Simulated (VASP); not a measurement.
# Na2BrCl (R-3m) in VASP: notebook

The runs below take Na2BrCl through single point, relaxation of cell and atoms, with LDA.

Program: VASP 6.6.1. These are calculated values, not measurements. Logs are shortened: lines on timing, memory, paths and dates and some standing lists are left out, and cuts for length are marked.

### 1 The cell of the first run

The structure is trigonal, space group R-3m (No. 166). The conventional cell has a = 3.978 Å, b = 3.978 Å, c = 19.494 Å, α = 90.00°, β = 90.00°, γ = 120.00°. Na (site symmetry 3m) has 3 Cl at 2.76 Å and 3 Br at 2.86 Å within 3.6 Å. Br (site symmetry -3m) has 6 Na at 2.86 Å within 3.8 Å. Cl (site symmetry -3m) has 6 Na at 2.76 Å within 3.6 Å.

### 2 Single point, LDA

INCAR reads:

```
SYSTEM = Na2BrCl
PREC = Accurate ; ENCUT = 520
EDIFF = 1E-6 ; ISMEAR = 0
SIGMA = 0.02 ; LREAL = .False.
LASPH = .True. ; NELM = 60
ALGO = Normal ; ISIF = 2
LWAVE = .False. ; LCHARG = .False.
NBANDS = 22
```

KPOINTS reads:

```
Automatic mesh
0
Gamma
  6 6 6
  0 0 0
```

POSCAR reads:

```
Na2BrCl
1.0
    1.9889443918      1.1483175816      6.4980187542
   -1.9889443918      1.1483175816      6.4980187542
    0.0000000000     -2.2966351584      6.4980187550
Na Br Cl
2 1 1
Direct
    0.2545083585      0.2545083585      0.2545083585
    0.7454916415      0.7454916415      0.7454916415
    0.5000000000      0.5000000000      0.5000000000
    0.0000000000      0.0000000000      0.0000000000
```

Potentials or basis: VASP PAW LDA potentials, release 64 (Na_pv, Br, Cl).

On the command line:

```sh
cat potpaw_LDA.64/Na_pv/POTCAR potpaw_LDA.64/Br/POTCAR potpaw_LDA.64/Cl/POTCAR > POTCAR
mpirun -np 1 vasp_std > vasp.out
```

OUTCAR:

```text
SYSTEM = Na2BrCl
   PREC = Accurate
   ENCUT = 520
   EDIFF = 1E-6
   ISMEAR = 0
   LREAL = .False.
   LASPH = .True.
   NELM = 60
   ISIF = 2

 ion  position               nearest neighbor table
   1  0.255  0.255  0.255-
   2  0.745  0.745  0.745-
   3  0.500  0.500  0.500-
   4  0.000  0.000  0.000-

  LATTYP: Found a trigonal (rhomboedric) cell.
 ALAT       =     6.8919359248
 COS(alpha) =     0.8334315228

  Lattice vectors:

 A1 = (   1.9889443918,   1.1483175816,   6.4980187542)
 A2 = (  -1.9889443918,   1.1483175816,   6.4980187542)
 A3 = (   0.0000000000,  -2.2966351584,   6.4980187550)

Analysis of symmetry for initial positions (statically):
=====================================================================
 Subroutine PRICEL returns:
 Original cell was already a primitive cell.

 Routine SETGRP: Setting up the symmetry group for a
 trigonal (rhombohedral) supercell.

 Subroutine GETGRP returns: Found 12 space group operations
 (whereof 12 operations were pure point group operations)
 out of a pool of 12 trial point group operations.

The static configuration has the point symmetry D_3d.

Analysis of symmetry for dynamics (positions and initial velocities):
=====================================================================
 Subroutine PRICEL returns:
 Original cell was already a primitive cell.

 Routine SETGRP: Setting up the symmetry group for a
 trigonal (rhombohedral) supercell.

 Subroutine GETGRP returns: Found 12 space group operations
 (whereof 12 operations were pure point group operations)
 out of a pool of 12 trial point group operations.

The dynamic configuration has the point symmetry D_3d.

 Subroutine INISYM returns: Found 12 space group operations
 (whereof 12 operations are pure point group operations),
 and found     1 'primitive' translations

----------------------------------------------------------------------------------------

                                     Primitive cell

  volume of cell :      89.0465

  direct lattice vectors                    reciprocal lattice vectors
     1.988944392  1.148317582  6.498018754     0.251389633  0.145139872  0.051297687
    -1.988944392  1.148317582  6.498018754    -0.251389633  0.145139872  0.051297687
     0.000000000 -2.296635158  6.498018755     0.000000000 -0.290279744  0.051297687

  length of vectors
     6.891935925  6.891935925  6.891935925     0.294777514  0.294777514  0.294777514

  position of ions in fractional coordinates (direct lattice)
     0.254508358  0.254508358  0.254508358
     0.745491642  0.745491642  0.745491642
     0.500000000  0.500000000  0.500000000
     0.000000000  0.000000000  0.000000000

  ion indices of the primitive-cell ions
   primitive index   ion index
                 1           1
                 2           2
                 3           3
                 4           4

----------------------------------------------------------------------------------------

 KPOINTS: Automatic mesh

Automatic generation of k-mesh.
 Grid dimensions read from file:
 generate k-points for:    6    6    6

 Generating k-lattice:

  Cartesian coordinates                     Fractional coordinates (reciprocal lattice)
     0.041898272  0.024189979  0.008549615     0.166666667  0.000000000  0.000000000
    -0.041898272  0.024189979  0.008549615     0.000000000  0.166666667  0.000000000
     0.000000000 -0.048379957  0.008549615     0.000000000  0.000000000  0.166666667

  Length of vectors
     0.049129586  0.049129586  0.049129586

  Shift w.r.t. Gamma in fractional coordinates (k-lattice)
     0.000000000  0.000000000  0.000000000

 Subroutine IBZKPT returns following result:
 ===========================================

 Found     32 irreducible k-points:

 Following reciprocal coordinates:
            Coordinates               Weight
  0.000000  0.000000  0.000000      1.000000
  0.166667  0.000000 -0.000000      6.000000
  0.333333  0.000000 -0.000000      6.000000
  0.500000 -0.000000 -0.000000      3.000000
  0.166667  0.166667 -0.000000      6.000000
  0.333333  0.166667 -0.000000     12.000000
[... 16 lines left out ...]
  0.500000  0.500000  0.166667      6.000000
 -0.333333  0.500000  0.166667     12.000000
 [... further k-points ...]
   k-points           NKPTS =     32   k-points in BZ     NKDIM =     32   number of bands    NBANDS=     22
   number of dos      NEDOS =    301   number of ions     NIONS =      4
   total plane-waves  NPLWV = 157464
   dimension x,y,z NGX =    54 NGY =   54 NGZ =   54
   dimension x,y,z NGXF=   108 NGYF=  108 NGZF=  108
   ions per type =               2   1   1
   NGX,Y,Z   is equivalent  to a cutoff of  13.03, 13.03, 13.03 a.u.
   NGXF,Y,Z  is equivalent  to a cutoff of  26.05, 26.05, 26.05 a.u.
 SYSTEM =  Na2BrCl
   PREC   = accura    normal or accurate (medium, high low for compatibility)
   ISTART =      0    job   : 0-new  1-cont  2-samecut
   ICHARG =      2    charge: 1-file 2-atom 10-const
   ISPIN  =      1    spin polarized calculation?
   LNONCOLLINEAR =      F non collinear calculations
   LSORBIT =      F    spin-orbit coupling
   LASPH  =      T    aspherical Exc in radial PAW
   ENCUT  =  520.0 eV  38.22 Ry    6.18 a.u.  12.81 12.81 12.81*2*pi/ulx,y,z
   NELM   =     60;   NELMIN=  2; NELMDL= -5     # of ELM steps
   EDIFF  = 0.1E-05   stopping-criterion for ELM
   LREAL  =      F    real-space projection
   EDIFFG = 0.1E-04   stopping-criterion for IOM
   NSW    =      0    number of steps for IOM
   IBRION =     -1    ionic relax: 0-MD 1-quasi-New 2-CG
   NFREE  =      0    steps in history (QN), initial steepest desc. (CG)
   ISIF   =      2    stress and relaxation
   ISYM   =      2    0-nonsym 1-usesym 2-fastsym
   POTIM  = 0.5000    time-step for ionic-motion
   TEBEG  =    0.0;   TEEND  =   0.0 temperature during run
   PSTRESS=    0.0 pullay stress
   NELECT =      28.0000    total number of electrons
   NUPDOWN=      -1.0000    fix difference up-down
   EMIN   =  10.00;   EMAX   =-10.00  energy-range for DOS
   EFERMI =   0.00;   METHOD = LEGACY
   ISMEAR =     0;   SIGMA  =   0.02  broadening in eV -4-tet -1-fermi 0-gaus
   EFERMI_NEDOS =   21; number of points for ismear=-14 and -15
   IALGO  =     38    algorithm
   IMIX   =      4    mixing-type and parameters
     AMIX     =   0.40;   BMIX     =  1.00
     AMIX_MAG =   1.60;   BMIX_MAG =  1.00
  volume/ion in A,a.u.               =      22.26       150.23
  Fermi-wavevector in a.u.,A,eV,Ry     =   1.113239  2.103717 16.861726  1.239302
  Thomas-Fermi vector in A             =   2.249822
   LORBIT       =      0    0 simple, 1 ext, 2 COOP (PROOUT), +10 PAW based schemes
   GGA     = CA    functional components
   LHFCALC =     F    Hartree Fock is set to
   AEXX    =    0.0000 exact exchange contribution
   IVDW    =     0    specifies the selected vdW correction
   LEPSILON=     F    determine dielectric tensor
   LRPA    =     F    only Hartree local field effects (RPA)
 non-spin polarized calculation
 Gauss-broadening in eV      SIGMA  =   0.02
  energy-cutoff  :      520.00
  volume of cell :       89.05
 maximum number of plane-waves:      2437
 NGX is ok and might be reduce to    54
   NGX = 25   NGY = 25   NGZ = 25

 number of electron      27.9999996 magnetization

 Free energy of the ion-electron system (eV)
  ---------------------------------------------------
  ext. energy  EPLUGINS =         0.00000000
  ---------------------------------------------------
  free energy    TOTEN  =       -14.11757320 eV

  energy without entropy =      -14.11757320  energy(sigma->0) =      -14.11757320

 E-fermi :   0.1812     XC(G=0):  -8.9805

 val. band max:        0.0421589762   @ k =   0.0000   0.0000   0.0000
 cond. band min:       4.2136353581   @ k =   0.0000   0.0000   0.0000
 fundamental gap:      4.1714763819
 Fermi energy:         0.1812161174

 k-point     1 :       0.0000    0.0000    0.0000
  band No.  band energies     occupation
      1     -21.3971      2.00000
      2     -21.3629      2.00000
      3     -21.3629      2.00000
      4     -21.3608      2.00000
      5     -21.3603      2.00000
      6     -21.3603      2.00000
[... 14 lines left out ...]
     21       9.9863      0.00000
     22      10.4184      0.00000

 k-point     2 :       0.1667    0.0000   -0.0000
  band No.  band energies     occupation
      1     -21.3926      2.00000
      2     -21.3684      2.00000
      3     -21.3671      2.00000
      4     -21.3641      2.00000
      5     -21.3615      2.00000
      6     -21.3614      2.00000
[... 14 lines left out ...]
     21      10.3766      0.00000
     22      10.4785      0.00000

 k-point     3 :       0.3333    0.0000   -0.0000
  band No.  band energies     occupation
      1     -21.3851      2.00000
      2     -21.3785      2.00000
      3     -21.3781      2.00000
      4     -21.3666      2.00000
      5     -21.3645      2.00000
      6     -21.3638      2.00000
[... 14 lines left out ...]
     21      10.8890      0.00000
     22      11.3839      0.00000

 k-point     4 :       0.5000   -0.0000   -0.0000
  band No.  band energies     occupation
      1     -21.3886      2.00000
      2     -21.3841      2.00000
      3     -21.3726      2.00000
      4     -21.3691      2.00000
      5     -21.3677      2.00000
      6     -21.3649      2.00000
[... 14 lines left out ...]
     21      11.0981      0.00000
     22      11.3755      0.00000

 k-point     5 :       0.1667    0.1667   -0.0000
  band No.  band energies     occupation
      1     -21.3921      2.00000
      2     -21.3698      2.00000
      3     -21.3665      2.00000
      4     -21.3648      2.00000
      5     -21.3612      2.00000
      6     -21.3608      2.00000
[... 417 lines left out ...]
 k-point    22 :      -0.1667    0.3333    0.1667
  band No.  band energies     occupation
      1     -21.3891      2.00000
      2     -21.3814      2.00000
      3     -21.3739      2.00000
      4     -21.3720      2.00000
      5     -21.3678      2.00000
      6     -21.3629      2.00000
[... 14 lines left out ...]
     21      10.4348      0.00000
     22      11.1352      0.00000

 k-point    23 :       0.5000    0.5000    0.1667
  band No.  band energies     occupation
      1     -21.3896      2.00000
      2     -21.3832      2.00000
      3     -21.3692      2.00000
      4     -21.3685      2.00000
      5     -21.3643      2.00000
      6     -21.3618      2.00000
[... 14 lines left out ...]
     21      10.2384      0.00000
     22      12.4629      0.00000

 k-point    24 :      -0.3333    0.5000    0.1667
  band No.  band energies     occupation
      1     -21.3912      2.00000
      2     -21.3837      2.00000
      3     -21.3727      2.00000
      4     -21.3686      2.00000
      5     -21.3662      2.00000
      6     -21.3647      2.00000
[... 14 lines left out ...]
     21      10.5398      0.00000
     22      12.1950      0.00000

 [... further k-points ...]

------------------------ aborting loop because EDIFF is reached ----------------------------------------

  FORCE on cell =-STRESS in cart. coord.  units (eV):
  Direction    XX          YY          ZZ          XY          YZ          ZX
  --------------------------------------------------------------------------------------
  -------------------------------------------------------------------------------------
  Total        0.0134094      0.0134094      0.0118180      0.0000000     -0.0000000      0.0000000
  in kB        0.2412692      0.2412692      0.2126359      0.0000000     -0.0000000      0.0000000
  external PRESSURE =       0.2317248 kB  Pullay stress =       0.0000000 kB

 VOLUME and BASIS-vectors are now :
 -----------------------------------------------------------------------------
  energy-cutoff  :      520.00
  volume of cell :       89.05
      direct lattice vectors                 reciprocal lattice vectors
     1.988944392  1.148317582  6.498018754     0.251389633  0.145139872  0.051297687
    -1.988944392  1.148317582  6.498018754    -0.251389633  0.145139872  0.051297687
     0.000000000 -2.296635158  6.498018755     0.000000000 -0.290279744  0.051297687

 POSITION                                       TOTAL-FORCE (eV/Angst)
 -----------------------------------------------------------------------------------
      0.00000      0.00000      4.96140         0.000000      0.000000      0.001006
      0.00000      0.00000     14.53266         0.000000     -0.000000     -0.001006
      0.00000      0.00000      9.74703        -0.000000      0.000000      0.000000
      0.00000      0.00000      0.00000         0.000000      0.000000     -0.000000
 -----------------------------------------------------------------------------------
    total drift:                               -0.000000     -0.000000      0.000000

  FREE ENERGIE OF THE ION-ELECTRON SYSTEM (eV)
  ---------------------------------------------------
  free  energy   TOTEN  =       -14.1175732013 eV

  energy  without entropy=      -14.1175732013  energy(sigma->0) =      -14.11757320
```

Run time: 1.9 min. Hardware: 1 thread of AMD EPYC 9R45 (Zen 5), shared host; peak memory 0.29 GiB.

What came out:

```yaml
Free_energy: -14.1176 eV
Pressure: 0.0 GPa
Band_gap_on_the_k_mesh: 4.17 eV
```

### 3 Relaxation of cell and atoms, LDA

This run uses another cell than the first one, of 23.90 Å³/atom.

INCAR reads:

```
ALGO = Normal
EDIFF = 1E-6
EDIFFG = -0.005
ENCUT = 600
GGA = CA
IBRION = 2
ISIF = 3
ISMEAR = 0
LASPH = T
LCHARG = F
LREAL = F
LWAVE = F
NELM = 80
NSW = 100
PREC = Accurate
SIGMA = 0.02
```

KPOINTS reads:

```
k-points
0
Gamma
  6 6 6
```

POSCAR reads:

```
Na2BrCl
1.0
    2.0360244600      1.1754992700      6.6581171600
   -2.0360244600      1.1754992700      6.6581171600
    0.0000000000     -2.3509985300      6.6581171600
Na Br Cl
2 1 1
Direct
    0.2541929500      0.2541929500      0.2541929500
    0.7458070500      0.7458070500      0.7458070500
    0.5000000000      0.5000000000      0.5000000000
    0.0000000000      0.0000000000      0.0000000000
```

Potentials or basis: VASP PAW LDA potentials, release 64 (Na_pv, Br, Cl).

On the command line:

```sh
cat potpaw_LDA.64/Na_pv/POTCAR potpaw_LDA.64/Br/POTCAR potpaw_LDA.64/Cl/POTCAR > POTCAR
mpirun -np 1 vasp_std > vasp.out
```

Wall time 7.1 min (1 thread of AMD EPYC 9R45 (Zen 5), shared host); peak memory 0.35 GiB.

The run converged. Its results:

```yaml
Free_energy: -14.1183 eV
Relaxed_volume: 22.29 Å³/atom
Relaxed_cell: a = 6.895 Å, b = 6.895 Å, c = 6.895 Å, α = 33.54°, β = 33.54°, γ = 33.54°
Space_group_after_relaxing_to_0.1_Å: R-3m (No. 166)
Energy_gained_by_relaxing: 9.3 meV/atom
Ionic_steps: 10
Pressure_after_relaxing: 0.0 GPa
Band_gap_on_the_k_mesh: 4.17 eV
```

The path:
```tsv
step	energy change (eV)	largest force (eV/Å)	pressure (GPa)	volume (Å³)
1	0.0000	0.0073	-1.72	95.61
2	-0.0288	0.0154	-0.87	92.10
3	-0.0370	0.0220	-0.09	89.47
4	-0.0371	0.0228	0.03	89.16
5	-0.0371	0.0228	-0.04	89.29
6	-0.0371	0.0169	-0.06	89.28
7	-0.0372	0.0021	-0.03	89.26
8	-0.0372	0.0006	-0.05	89.26
9	-0.0372	0.0004	0.04	89.09
10	-0.0372	0.0002	0.00	89.15
```

Final structure:
```
Na Br Cl
1.0
     1.98961    1.14870    6.50103
    -1.98961    1.14870    6.50103
     0.00000   -2.29741    6.50103
Na Br Cl
2 1 1
Direct
  0.25452 0.25452 0.25452
  0.74548 0.74548 0.74548
  0.50000 0.50000 0.50000
  0.00000 0.00000 0.00000
```

Levels at points of the mesh, in eV from the valence-band top:
```
           k point  band 12  band 13  band 14  band 15  band 16  band 17
(0.00, 0.00, 0.00)    -0.37     0.00     0.00     4.17     6.15     9.78
(0.50, 0.00, 0.00)    -1.35    -1.10    -0.50     7.01     7.11     8.00
(0.50, 0.50, 0.00)    -1.19    -0.62    -0.44     6.09     6.34     6.75
(0.50, 0.50, 0.50)    -1.03    -0.04    -0.04     5.68     5.82     8.72
```
